**Copper under pressure: how large is the cell?**

Can a calculation say how large the copper cell should be at a given pressure, closely enough to tell plain metal from metal that has taken up hydrogen? Two measured cells serve as the test, both from "High-pressure synthesis of noble metal hydrides" (2013, doi:10.1063/1.4798640). Copper foil was squeezed in hydrogen in a diamond anvil cell, presumably at room temperature, and its cubic edge was found by synchrotron powder diffraction. The pressure came from ruby fluorescence, with no uncertainty stated. At 7.3 GPa the pattern is pure copper; at 21.1 GPa it belongs to copper left beside newly formed Cu₂H.

Semilocal functionals suit the cell of a simple metal. LDA is expected to bind too strongly and PBE to err slightly long. PBEsol, built for solids, shortens PBE's lattices and can overdo this in 3d metals. r2SCAN should stay within about 1 %, at higher cost.

The first relaxation in VASP is PBEsol at 21.1 GPa. `PSTRESS = 211.0` sets the pressure in kilobar, and `ISIF = 3` frees the cell.

Input file:

```
=== INCAR ===
SYSTEM = Cu
  ALGO = Normal
  EDIFF = 1E-6
  EDIFFG = -0.01
  ENCUT = 600
  GGA = PS
  IBRION = 2
  ISIF = 3
  ISMEAR = 1
  LASPH = .True.
  LCHARG = .False.
  LREAL = .False.
  LWAVE = .False.
  NELM = 80
  NSW = 90
  PREC = Accurate
  PSTRESS = 211.0
  SIGMA = 0.1
=== KPOINTS ===
k-points
0
Gamma
  18 18 18
  0 0 0
=== POSCAR ===
Cu
1.0
    0.0000000000      1.8075000000      1.8075000000
    1.8075000000      0.0000000000      1.8075000000
    1.8075000000      1.8075000000      0.0000000000
Cu
1
Direct
    0.0000000000      0.0000000000      0.0000000000
=== PAW datasets ===
Cu (PBE set)
```

Run as:

```
mpirun -np 1 vasp_std > vasp.out
```

What it prints ([...] marks what is left out):

```
--- OSZICAR ---
   1 F= -.27453417E+01 E0= -.27453421E+01  d E =-.274534E+01
   2 F= -.26389130E+01 E0= -.26389176E+01  d E =0.106429E+00
   3 F= -.28894397E+01 E0= -.28894951E+01  d E =-.144098E+00
   4 F= -.28896510E+01 E0= -.28897102E+01  d E =-.144309E+00
--- OUTCAR ---
The static configuration has the point symmetry O_h .
 Subroutine INISYM returns: Found 48 space group operations
 Found    195 irreducible k-points:
   k-points           NKPTS =    195   k-points in BZ     NKDIM =    195   number of bands    NBANDS=      9
[...]
  in kB      210.2727755    210.2727755    210.2727755     -0.0000000      0.0000000     -0.0000000
  external PRESSURE =      -0.7272245 kB  Pullay stress =     211.0000000 kB
[...]
 VOLUME and BASIS-vectors are now :
  energy-cutoff  :      600.00
  volume of cell :       10.28
      direct lattice vectors                 reciprocal lattice vectors
     0.000000000  1.725963994  1.725963994    -0.289693181  0.289693181  0.289693181
     1.725963994  0.000000000  1.725963994     0.289693181 -0.289693181  0.289693181
     1.725963994  1.725963994  0.000000000     0.289693181  0.289693181 -0.289693181
[...]
 POSITION                                       TOTAL-FORCE (eV/Angst)
      0.00000      0.00000      0.00000        -0.000000     -0.000000     -0.000000
[...]
  FREE ENERGIE OF THE ION-ELECTRON SYSTEM (eV)
  free  energy   TOTEN  =        -4.2438954856 eV
  energy  without entropy=       -4.2440728960  energy(sigma->0) =       -4.24395462
[...]
  enthalpy is  TOTEN    =        -2.8896510391 eV   P V=        1.3542444465
[...]
 reached required accuracy - stopping structural energy minimisation
[...]
```

Time: 44 s of wall time (43 s of CPU time) on 1 MPI rank of Intel Xeon Platinum 8259CL at 2.50GHz (Skylake/Cascade Lake), shared host; peak memory 0.15 GiB.

The edge is twice the repeated entry in the lattice vectors. The plane-wave basis stays that of the starting cell throughout a relaxation, so a second one is started afresh from the cell found. For r2SCAN this second run looks as follows.

The input, as changes against the previous one (- removed, + added):

```diff
-INCAR: EDIFF = 1E-6
-INCAR: EDIFFG = -0.01
+INCAR: EDIFF = 1E-7
+INCAR: EDIFFG = -0.005
-INCAR: GGA = PS
+INCAR: LMIXTAU = T
+INCAR: METAGGA = R2SCAN
-POSCAR: 0.00000 1.80750 1.80750
-POSCAR: 1.80750 0.00000 1.80750
-POSCAR: 1.80750 1.80750 0.00000
+POSCAR: 0.00000 1.73109 1.73109
+POSCAR: 1.73109 0.00000 1.73109
+POSCAR: 1.73109 1.73109 -0.00000
-POSCAR: 0.00000 0.00000 0.00000
+POSCAR: 0.00000 0.00000 1.00000
+PAW: [the cell comes from an earlier relaxation]
```

Run as:

```
mpirun -np 1 vasp_std > vasp.out
```

Printed output ([...] marks what is left out):

```
--- OSZICAR ---
N       E                     dE             d eps       ncg     rms          rms(c)
[...]
DAV:  16    -0.107593819872E+02   -0.54087E-06   -0.61316E-08  2041   0.372E-03    0.236E-04
DAV:  17    -0.107593819450E+02    0.42221E-07   -0.64291E-09  1817   0.189E-03
   1 F= -.93930436E+01 E0= -.93931379E+01  d E =-.939304E+01
--- OUTCAR ---
The static configuration has the point symmetry O_h .
 Subroutine INISYM returns: Found 48 space group operations
 Found    195 irreducible k-points:
   k-points           NKPTS =    195   k-points in BZ     NKDIM =    195   number of bands    NBANDS=      9
[...]
  in kB      211.3008359    211.3008359    211.3008359      0.0000000     -0.0000000     -0.0000000
  external PRESSURE =       0.3008359 kB  Pullay stress =     211.0000000 kB
[...]
 VOLUME and BASIS-vectors are now :
  energy-cutoff  :      600.00
  volume of cell :       10.37
      direct lattice vectors                 reciprocal lattice vectors
     0.000000000  1.731086604  1.731086604    -0.288835925  0.288835925  0.288835925
     1.731086604  0.000000000  1.731086604     0.288835925 -0.288835925  0.288835925
     1.731086604  1.731086604  0.000000000     0.288835925  0.288835925 -0.288835925
[...]
 POSITION                                       TOTAL-FORCE (eV/Angst)
      0.00000      0.00000      0.00000         0.000000     -0.000000      0.000000
[...]
  FREE ENERGIE OF THE ION-ELECTRON SYSTEM (eV)
  free  energy   TOTEN  =       -10.7593819450 eV
  energy  without entropy=      -10.7596647571  energy(sigma->0) =      -10.75947622
[...]
  enthalpy is  TOTEN    =        -9.3930436033 eV   P V=        1.3663383417
[...]
 reached required accuracy - stopping structural energy minimisation
[...]
```

The run used 56 s of wall time (56 s of CPU time) on 1 MPI rank of Intel Xeon 6975P-C (Granite Rapids), shared host; peak memory 0.14 GiB.

It stops after one step, 0.3 kbar from the target, and twice 1.731 Å gives the tabled edge. At 7.3 GPa, on one processor type, both relaxations together took about 25 s of CPU time with PBE (37 electronic iterations) and 3 minutes with r2SCAN (66 iterations).

Set against experiment, the four levels give:

```
quantity                        unit  measured         PBEsol: value, miss     PBE: value, miss        r2SCAN: value, miss     LDA: value, miss
lattice constant a at 21.1 GPa  Å     3.4802 ± 0.0007  3.452, −0.028 (−0.8 %)  3.499, +0.019 (+0.5 %)  3.462, −0.018 (−0.5 %)  3.419, −0.062 (−1.8 %)
lattice constant a at 7.3 GPa   Å     3.5577 ± 0.0006  3.523, −0.035 (−1.0 %)  3.579, +0.021 (+0.6 %)  3.534, −0.024 (−0.7 %)  3.482, −0.076 (−2.1 %)
```

PBE is too long at both pressures, the others too short. Before blaming the functionals, I add what the runs omit. The target pressure is balanced by static nuclei alone; zero-point and thermal motion should lengthen the edge by roughly 0.1 to 0.5 %, less as the metal stiffens. That would bring r2SCAN and PBEsol closer and take PBE further away. PBE's miss therefore looks smaller than it is because the vibrations are left out, and its apparent lead over PBEsol is not secure. LDA stays clearly short even with the full allowance.

Could the pressure be wrong, or not quite hydrostatic? Judging by the computed compression, PBE's miss alone would need an error of roughly 3 to 4 GPa. The equation of state of copper that the paper cites, evaluated at the two measured edges, returns the stated pressures to within half a gigapascal. At zero pressure, moreover, PBEsol gives 3.57 Å and PBE 3.636 Å against a deposited cell of 3.615 Å (conditions not stated, good to some tenths of a per cent), so the signs appear to be the same with no gauge involved.

Dissolved hydrogen would swell the leftover copper. The paper saw such swelling, 0.386 Å³ per atom at 19.7 GPa, but only on recompression after Cu₂H had decomposed. That is over 1 % in the edge, far more than the equation of state leaves room for here.

What remains is most likely the functionals' own bias, perhaps mixed with an error of the frozen core. Repeating the r2SCAN run with the Cu_pv dataset, which frees the 3p shell, would test the latter.

For detecting hydrogen, the change of the edge is a better guide than its absolute value. Between the two pressures it shrinks by 0.0775 Å in experiment, and by 0.080 Å with PBE, 0.072 Å with r2SCAN, 0.071 Å with PBEsol and 0.063 Å with LDA. The first three are within 0.007 Å of the measured change, well below the roughly 0.04 Å by which the swelling described above would lengthen the edge at the higher pressure, and so reduce the shrinkage. LDA makes copper clearly too stiff.
